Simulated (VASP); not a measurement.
# Cr2B (I4/mcm) in VASP: a series of runs

Runs on Cr2B. Level: PBEsol. Tasks: single point.

All numbers are computed with VASP 6.6.1; they aren't measurements. Logs are shortened: lines on timing, memory, paths and dates and some standing lists are left out, and cuts for length are marked.

**1. The cell of the first run**

It takes space group I4/mcm (No. 140, tetragonal). Conventional cell: a = 4.769 Å, b = 4.769 Å, c = 3.968 Å, α = 90.00°, β = 90.00°, γ = 90.00°. Within 2.7 Å of Cr (site symmetry m2m) lie 4 B at 2.04 Å and 11 Cr at 2.20 to 2.53 Å. B (site symmetry 422) has 2 B at 1.98 Å and 8 Cr at 2.04 Å within 2.6 Å.

**2. Single point, PBEsol**

INCAR reads:

```
PREC = Accurate
ENCUT = 520
EDIFF = 1E-6
ISMEAR = 0
SIGMA = 0.1
LREAL = F
LASPH = T
NELM = 100
ALGO = Fast
ISIF = 2
LWAVE = F
LCHARG = T
GGA = PS
LELF = T
LVHAR = T
NBANDS = 36
```

KPOINTS reads:

```
Automatic mesh
0
Gamma
  12 12 12
```

POSCAR reads:

```
Cr2B
1.0
   -2.3845857006      2.3845857006      1.9841643250
    2.3845857006     -2.3845857006      1.9841643250
    2.3845857006      2.3845857006     -1.9841643250
Cr B
4 2
Direct
    0.6628840543      0.1628840543      0.8257681086
    0.1628840543      0.3371159457      0.5000000000
    0.3371159457      0.8371159457      0.1742318914
    0.8371159457      0.6628840543      0.5000000000
    0.2500000000      0.2500000000      0.0000000000
    0.7500000000      0.7500000000      0.0000000000
```

Potentials or basis: VASP PAW PBE potentials, release 64 (Cr_pv, B).

Run with:

```console
$ cat potpaw_PBE.64/Cr_pv/POTCAR potpaw_PBE.64/B/POTCAR > POTCAR
$ mpirun -np 1 vasp_std > vasp.out
```

OUTCAR:

```text
PREC = Accurate
   ENCUT = 520
   EDIFF = 1E-6
   ISMEAR = 0
   LREAL = F
   LASPH = T
   NELM = 100
   ISIF = 2
   GGA = PS

 ion  position               nearest neighbor table
   1  0.663  0.163  0.826-   5 2.04   6 2.04   5 2.04   6 2.04   3 2.20   3 2.31   3 2.31   4 2.52
                             2 2.52   2 2.52   4 2.52   4 2.53   2 2.53   2 2.53   4 2.53
   2  0.163  0.337  0.500-   6 2.04   6 2.04   5 2.04   5 2.04   4 2.20   4 2.31   4 2.31   3 2.52
                             1 2.52   1 2.52   3 2.52   1 2.53   3 2.53   1 2.53   3 2.53
   3  0.337  0.837  0.174-   5 2.04   6 2.04   5 2.04   6 2.04   1 2.20   1 2.31   1 2.31   2 2.52
                             4 2.52   4 2.52   2 2.52   2 2.53   4 2.53   4 2.53   2 2.53
   4  0.837  0.663  0.500-   5 2.04   5 2.04   6 2.04   6 2.04   2 2.20   2 2.31   2 2.31   1 2.52
                             1 2.52   3 2.52   3 2.52   1 2.53   3 2.53   3 2.53   1 2.53
   5  0.250  0.250  0.000-   6 1.98   6 1.98   4 2.04   4 2.04   3 2.04   3 2.04   2 2.04   1 2.04
                             1 2.04   2 2.04
   6  0.750  0.750  0.000-   5 1.98   5 1.98   2 2.04   2 2.04   4 2.04   3 2.04   4 2.04   1 2.04
                             1 2.04   3 2.04

  LATTYP: Found a body centered tetragonal cell.
 ALAT       =     4.7691714012
 C/A-ratio  =     0.8320792683

  Lattice vectors:

 A1 = (  -2.3845857006,   2.3845857006,   1.9841643250)
 A2 = (   2.3845857006,  -2.3845857006,   1.9841643250)
 A3 = (   2.3845857006,   2.3845857006,  -1.9841643250)

Analysis of symmetry for initial positions (statically):
=====================================================================
 Subroutine PRICEL returns:
 Original cell was already a primitive cell.

 Routine SETGRP: Setting up the symmetry group for a
 body centered tetragonal supercell.

 Subroutine GETGRP returns: Found 16 space group operations
 (whereof  8 operations were pure point group operations)
 out of a pool of 16 trial point group operations.

The static configuration has the point symmetry C_4h.
 The point group associated with its full space group is D_4h.

Analysis of symmetry for dynamics (positions and initial velocities):
=====================================================================
 Subroutine PRICEL returns:
 Original cell was already a primitive cell.

 Routine SETGRP: Setting up the symmetry group for a
 body centered tetragonal supercell.

 Subroutine GETGRP returns: Found 16 space group operations
 (whereof  8 operations were pure point group operations)
 out of a pool of 16 trial point group operations.

The dynamic configuration has the point symmetry C_4h.
 The point group associated with its full space group is D_4h.

 Subroutine INISYM returns: Found 16 space group operations
 (whereof  8 operations are pure point group operations),
 and found     1 'primitive' translations

----------------------------------------------------------------------------------------

                                     Primitive cell

  volume of cell :      45.1298

  direct lattice vectors                    reciprocal lattice vectors
    -2.384585701  2.384585701  1.984164325     0.000000000  0.209680029  0.251995257
     2.384585701 -2.384585701  1.984164325     0.209680029  0.000000000  0.251995257
     2.384585701  2.384585701 -1.984164325     0.209680029  0.209680029  0.000000000

  length of vectors
     3.912723603  3.912723603  3.912723603     0.327822093  0.327822093  0.296532341

  position of ions in fractional coordinates (direct lattice)
     0.662884054  0.162884054  0.825768109
     0.162884054  0.337115946  0.500000000
     0.337115946  0.837115946  0.174231891
     0.837115946  0.662884054  0.500000000
     0.250000000  0.250000000  0.000000000
     0.750000000  0.750000000  0.000000000

  ion indices of the primitive-cell ions
   primitive index   ion index
                 1           1
                 2           2
                 3           3
                 4           4
                 5           5
                 6           6

----------------------------------------------------------------------------------------

 KPOINTS: Automatic mesh

Automatic generation of k-mesh.
 Grid dimensions read from file:
 generate k-points for:   12   12   12

 Generating k-lattice:

  Cartesian coordinates                     Fractional coordinates (reciprocal lattice)
     0.000000000  0.017473336  0.020999605     0.083333333  0.000000000 -0.000000000
     0.017473336  0.000000000  0.020999605     0.000000000  0.083333333 -0.000000000
     0.017473336  0.017473336  0.000000000     0.000000000  0.000000000  0.083333333

  Length of vectors
     0.027318508  0.027318508  0.024711028

  Shift w.r.t. Gamma in fractional coordinates (k-lattice)
     0.000000000  0.000000000  0.000000000

 Subroutine IBZKPT returns following result:
 ===========================================

 Found    163 irreducible k-points:

 Following reciprocal coordinates:
            Coordinates               Weight
  0.000000  0.000000  0.000000      1.000000
  0.083333  0.000000 -0.000000      8.000000
  0.166667  0.000000  0.000000      8.000000
  0.250000 -0.000000  0.000000      8.000000
  0.333333 -0.000000  0.000000      8.000000
  0.416667 -0.000000  0.000000      8.000000
[... 16 lines left out ...]
  0.500000  0.166667  0.000000     16.000000
 -0.416667  0.166667 -0.000000     16.000000
 [... further k-points ...]
   k-points           NKPTS =    163   k-points in BZ     NKDIM =    163   number of bands    NBANDS=     36
   number of dos      NEDOS =    301   number of ions     NIONS =      6
   total plane-waves  NPLWV =  27000
   dimension x,y,z NGX =    30 NGY =   30 NGZ =   30
   dimension x,y,z NGXF=    60 NGYF=   60 NGZF=   60
   ions per type =               4   2
   NGX,Y,Z   is equivalent  to a cutoff of  12.75, 12.75, 12.75 a.u.
   NGXF,Y,Z  is equivalent  to a cutoff of  25.49, 25.49, 25.49 a.u.
 SYSTEM =  unknown system
   PREC   = accura    normal or accurate (medium, high low for compatibility)
   ISTART =      0    job   : 0-new  1-cont  2-samecut
   ICHARG =      2    charge: 1-file 2-atom 10-const
   ISPIN  =      1    spin polarized calculation?
   LNONCOLLINEAR =      F non collinear calculations
   LSORBIT =      F    spin-orbit coupling
   LASPH  =      T    aspherical Exc in radial PAW
   ENCUT  =  520.0 eV  38.22 Ry    6.18 a.u.   7.28  7.28  7.28*2*pi/ulx,y,z
   NELM   =    100;   NELMIN=  2; NELMDL= -5     # of ELM steps
   EDIFF  = 0.1E-05   stopping-criterion for ELM
   LREAL  =      F    real-space projection
   EDIFFG = 0.1E-04   stopping-criterion for IOM
   NSW    =      0    number of steps for IOM
   IBRION =     -1    ionic relax: 0-MD 1-quasi-New 2-CG
   NFREE  =      0    steps in history (QN), initial steepest desc. (CG)
   ISIF   =      2    stress and relaxation
   ISYM   =      2    0-nonsym 1-usesym 2-fastsym
   POTIM  = 0.5000    time-step for ionic-motion
   TEBEG  =    0.0;   TEEND  =   0.0 temperature during run
   PSTRESS=    0.0 pullay stress
   NELECT =      54.0000    total number of electrons
   NUPDOWN=      -1.0000    fix difference up-down
   EMIN   =  10.00;   EMAX   =-10.00  energy-range for DOS
   EFERMI =   0.00;   METHOD = LEGACY
   ISMEAR =     0;   SIGMA  =   0.10  broadening in eV -4-tet -1-fermi 0-gaus
   EFERMI_NEDOS =   21; number of points for ismear=-14 and -15
   IALGO  =     68    algorithm
   IMIX   =      4    mixing-type and parameters
     AMIX     =   0.40;   BMIX     =  1.00
     AMIX_MAG =   1.60;   BMIX_MAG =  1.00
  volume/ion in A,a.u.               =       7.52        50.76
  Fermi-wavevector in a.u.,A,eV,Ry     =   1.738007  3.284357 41.098700  3.020669
  Thomas-Fermi vector in A             =   2.811122
   LORBIT       =      0    0 simple, 1 ext, 2 COOP (PROOUT), +10 PAW based schemes
   GGA     = PS    functional components
   LHFCALC =     F    Hartree Fock is set to
   AEXX    =    0.0000 exact exchange contribution
   IVDW    =     0    specifies the selected vdW correction
   LEPSILON=     F    determine dielectric tensor
   LRPA    =     F    only Hartree local field effects (RPA)
 non-spin polarized calculation
 RMM-DIIS sequential band-by-band and
 Gauss-broadening in eV      SIGMA  =   0.10
  energy-cutoff  :      520.00
  volume of cell :       45.13
 maximum number of plane-waves:      1240
 NGX is ok and might be reduce to    30
   NGX = 15   NGY = 15   NGZ = 15

 number of electron      53.9999994 magnetization

 Free energy of the ion-electron system (eV)
  ---------------------------------------------------
  ext. energy  EPLUGINS =         0.00000000
  ---------------------------------------------------
  free energy    TOTEN  =       -55.28889637 eV

  energy without entropy =      -55.26911484  energy(sigma->0) =      -55.27900560

 E-fermi :  13.9708     XC(G=0): -15.1229

 val. band max:       13.9662473864   @ k =  -0.1667   0.1667   0.0000
 cond. band min:      13.9748371071   @ k =  -0.3333   0.3333   0.0000
 fundamental gap:      0.0085897206
 Fermi energy:        13.9707663075

 k-point     1 :       0.0000    0.0000    0.0000
  band No.  band energies     occupation
      1     -29.4532      2.00000
      2     -29.2420      2.00000
      3     -29.2420      2.00000
      4     -29.2256      2.00000
      5     -29.2186      2.00000
      6     -29.2186      2.00000
[... 28 lines left out ...]
     35      19.0720      0.00000
     36      20.1187      0.00000

 k-point     2 :       0.0833    0.0000   -0.0000
  band No.  band energies     occupation
      1     -29.4746      2.00000
      2     -29.3229      2.00000
      3     -29.3030      2.00000
      4     -29.2090      2.00000
      5     -29.1458      2.00000
      6     -29.1325      2.00000
[... 28 lines left out ...]
     35      18.7473      0.00000
     36      18.7634      0.00000
[... 817 lines left out ...]
     35      17.2533      0.00000
     36      17.4074      0.00000

 k-point    24 :      -0.4167    0.1667   -0.0000
  band No.  band energies     occupation
      1     -29.5642      2.00000
      2     -29.4755      2.00000
      3     -29.3793      2.00000
      4     -29.0765      2.00000
      5     -29.0154      2.00000
      6     -28.9346      2.00000
[... 28 lines left out ...]
     35      17.4125      0.00000
     36      18.1157      0.00000

 [... further k-points ...]

------------------------ aborting loop because EDIFF is reached ----------------------------------------

  FORCE on cell =-STRESS in cart. coord.  units (eV):
  Direction    XX          YY          ZZ          XY          YZ          ZX
  --------------------------------------------------------------------------------------
  -------------------------------------------------------------------------------------
  Total       25.3972331     25.3972331     25.3851681      0.0000000      0.0000000      0.0000000
  in kB      901.6406603    901.6406603    901.2123344      0.0000000      0.0000000      0.0000000
  external PRESSURE =     901.4978850 kB  Pullay stress =       0.0000000 kB

 VOLUME and BASIS-vectors are now :
 -----------------------------------------------------------------------------
  energy-cutoff  :      520.00
  volume of cell :       45.13
      direct lattice vectors                 reciprocal lattice vectors
    -2.384585701  2.384585701  1.984164325     0.000000000  0.209680029  0.251995257
     2.384585701 -2.384585701  1.984164325     0.209680029  0.000000000  0.251995257
     2.384585701  2.384585701 -1.984164325     0.209680029  0.209680029  0.000000000

 POSITION                                       TOTAL-FORCE (eV/Angst)
 -----------------------------------------------------------------------------------
      0.77682      3.16141      0.00000        -0.006860     -0.006860     -0.000000
      1.60776      0.77682      0.00000         0.006860     -0.006860     -0.000000
      1.60776     -0.77682      1.98416         0.006860      0.006860      0.000000
      0.77682      1.60776      1.98416        -0.006860      0.006860     -0.000000
      0.00000      0.00000      0.99208        -0.000000      0.000000     -0.000000
      0.00000      0.00000      2.97625        -0.000000      0.000000     -0.000000
 -----------------------------------------------------------------------------------
    total drift:                               -0.000000     -0.000000      0.000000

  FREE ENERGIE OF THE ION-ELECTRON SYSTEM (eV)
  ---------------------------------------------------
  free  energy   TOTEN  =       -55.2888963658 eV

  energy  without entropy=      -55.2691148408  energy(sigma->0) =      -55.27900560
```

It took 15 min on 1 thread of Intel Xeon 8259CL, shared host; peak memory 0.32 GiB.

Results:

| Item | Value |
| --- | --- |
| Free energy | -55.2889 eV |
| Pressure | 90.1 GPa |
| Largest force | 0.010 eV/Å |
| Band gap on the k mesh | zero (bands 27 and 28 overlap by 0.89 eV) |

Forces on the atoms (eV/Å):
```
Cr  -0.007 -0.007  0.000
Cr   0.007 -0.007  0.000
Cr   0.007  0.007  0.000
Cr  -0.007  0.007  0.000
B    0.000  0.000  0.000
B    0.000  0.000  0.000
```

Levels at points of the mesh, in eV from the Fermi level:
```csv
k point,band 24,band 25,band 26,band 27,band 28,band 29,band 30,band 31
"(0.00, 0.00, 0.00)",-2.43,-0.91,-0.48,-0.23,0.25,0.25,1.10,1.72
"(0.50, 0.00, 0.00)",-2.59,-1.16,-1.16,0.15,0.15,1.45,1.45,1.88
"(0.50, 0.50, 0.00)",-1.89,-0.89,-0.64,-0.48,0.39,0.40,0.80,1.88
"(0.50, 0.50, 0.50)",-1.57,-1.57,-1.18,-0.69,-0.29,0.32,0.32,1.51
```

Caveat: the cell stands under pressure; the PAW data sets were made with another functional, which shifts forces and pressure a little; the run has no spin polarisation. Spin polarisation is off, so any magnetic state and its effect on volume and gap are missing.

**3. Single point, PBEsol**

This run uses another cell than the first one, of 8.07 Å³/atom.

INCAR reads:

```
PREC = Accurate
ENCUT = 520
EDIFF = 1E-6
ISMEAR = 0
SIGMA = 0.1
LREAL = False
LASPH = True
NELM = 60
ALGO = Fast
ISIF = 2
LWAVE = False
LCHARG = False
GGA = PS
NBANDS = 36
```

KPOINTS reads:

```
regular mesh
0
Gamma
  12 12 12
```

POSCAR reads:

```
Cr2B
1.0
   -2.4406059840      2.4406059840      2.0311639586
    2.4406059840     -2.4406059840      2.0311639586
    2.4406059840      2.4406059840     -2.0311639586
Cr B
4 2
Direct
    0.6636886626      0.1636886626      0.8273773252
    0.1636886626      0.3363113374      0.5000000000
    0.3363113374      0.8363113374      0.1726226748
    0.8363113374      0.6636886626      0.5000000000
    0.2500000000      0.2500000000      0.0000000000
    0.7500000000      0.7500000000      0.0000000000
```

Potentials or basis: VASP PAW PBE potentials, release 64 (Cr_pv, B).

Run with:

```console
$ cat potpaw_PBE.64/Cr_pv/POTCAR potpaw_PBE.64/B/POTCAR > POTCAR
$ mpirun -np 1 vasp_std > vasp.out
```

It took 12 min on 1 thread of Intel Xeon 8259CL, shared host; peak memory 0.33 GiB.

The run converged. Its results:

```yaml
Free_energy: -56.6955 eV
Pressure: 50.1 GPa
Largest_force: 0.012 eV/Å
Band_gap_on_the_k_mesh: zero (bands 27 and 28 overlap by 0.76 eV)
```

Forces in eV/Å, atoms in the order of the input:
```
Cr  -0.008 -0.008  0.000
Cr   0.008 -0.008  0.000
Cr   0.008  0.008  0.000
Cr  -0.008  0.008  0.000
B    0.000  0.000  0.000
B    0.000  0.000  0.000
```

Stress tensor (GPa, compression positive):
```
50.11  0.00  0.00
 0.00 50.11  0.00
 0.00  0.00 50.03
```

Levels at points of the mesh, in eV from the Fermi level:
```csv
k point,band 24,band 25,band 26,band 27,band 28,band 29,band 30,band 31
"(0.00, 0.00, 0.00)",-2.26,-0.83,-0.45,-0.18,0.26,0.26,0.97,1.58
"(0.50, 0.00, 0.00)",-2.37,-1.18,-1.18,0.17,0.17,1.35,1.35,1.72
"(0.50, 0.50, 0.00)",-1.79,-0.78,-0.58,-0.41,0.34,0.35,0.73,1.70
"(0.50, 0.50, 0.50)",-1.43,-1.43,-1.19,-0.62,-0.21,0.32,0.32,1.36
```

Caveat: the cell stands under pressure; the PAW data sets were made with another functional, which shifts forces and pressure a little; the run has no spin polarisation.

**4. Single point, PBEsol**

This run uses another cell than the first one, of 8.52 Å³/atom.

INCAR reads:

```
SYSTEM = Cr2B
  PREC = Accurate
  ENCUT = 520
  EDIFF = 1E-6
  ISMEAR = 0
  SIGMA = 0.1
  LREAL = .False.
  LASPH = .True.
  NELM = 100
  ALGO = Fast
  ISIF = 2
  LWAVE = .False.
  LCHARG = .False.
  GGA = PS
  NBANDS = 36
```

KPOINTS reads:

```
Automatic mesh
0
Gamma
  12 12 12
  0 0 0
```

POSCAR reads:

```
Cr2B
1.0
   -2.4851927833      2.4851927833      2.0686371416
    2.4851927833     -2.4851927833      2.0686371416
    2.4851927833      2.4851927833     -2.0686371416
Cr B
4 2
Direct
    0.6643890541      0.1643890541      0.8287781082
    0.1643890541      0.3356109459      0.5000000000
    0.3356109459      0.8356109459      0.1712218918
    0.8356109459      0.6643890541      0.5000000000
    0.2500000000      0.2500000000      0.0000000000
    0.7500000000      0.7500000000      0.0000000000
```

Run with:

```console
$ cat potpaw_PBE.64/Cr_pv/POTCAR potpaw_PBE.64/B/POTCAR > POTCAR
$ mpirun -np 1 vasp_std > vasp.out
```

It took 11 min on 1 thread of Intel Xeon 8259CL, shared host; peak memory 0.34 GiB.

The run converged. Its results:

```
Free energy            : -57.3182 eV
Pressure               : 24.7 GPa
Largest force          : 0.012 eV/Å
Band gap on the k mesh : zero (bands 27 and 28 overlap by 0.67 eV)
```

Forces on the atoms (eV/Å):
```
Cr  -0.009 -0.009  0.000
Cr   0.009 -0.009  0.000
Cr   0.009  0.009  0.000
Cr  -0.009  0.009  0.000
B    0.000  0.000  0.000
B    0.000  0.000  0.000
```

Levels at points of the mesh, in eV from the Fermi level:
```csv
k point,band 23,band 24,band 25,band 26,band 27,band 28,band 29,band 30,band 31,band 32
"(0.00, 0.00, 0.00)",-2.79,-2.14,-0.78,-0.44,-0.15,0.26,0.26,0.88,1.47,1.47
"(0.50, 0.00, 0.00)",-2.21,-2.21,-1.17,-1.17,0.19,0.19,1.27,1.27,1.59,1.59
"(0.50, 0.50, 0.00)",-2.31,-1.72,-0.70,-0.54,-0.36,0.30,0.32,0.66,1.56,2.05
"(0.50, 0.50, 0.50)",-1.49,-1.33,-1.33,-1.17,-0.58,-0.16,0.31,0.31,1.24,1.94
```

Caveat: the cell stands under pressure; the PAW data sets were made with another functional, which shifts forces and pressure a little; the run has no spin polarisation. Spin polarisation is off, so any magnetic state and its effect on volume and gap are missing.

**5. The runs side by side**

```csv
cell,gap on the mesh (eV),pressure (GPa),largest force (eV/Å)
"a = 3.913 Å, angles 104.9, 104.9, 119.1°, 6 atoms",none,90.1,0.01
"a = 4.005 Å, angles 104.9, 104.9, 119.0°, 6 atoms",none,50.1,0.01
"a = 4.078 Å, angles 104.9, 104.9, 119.0°, 6 atoms",none,24.7,0.01
```

Alike in all rows: task single point; level PBEsol; potentials or basis VASP PAW PBE potentials, release 64 (Cr_pv, B); no spin polarisation; k mesh 12 × 12 × 12; cutoff (eV) 520; smearing gaussian 0.1 eV.

Caveats: the cell stands under pressure; the PAW data sets were made with another functional, which shifts forces and pressure a little; the run has no spin polarisation.

Total energies depend on the potentials used, so only differences within one code and one set of settings carry meaning.
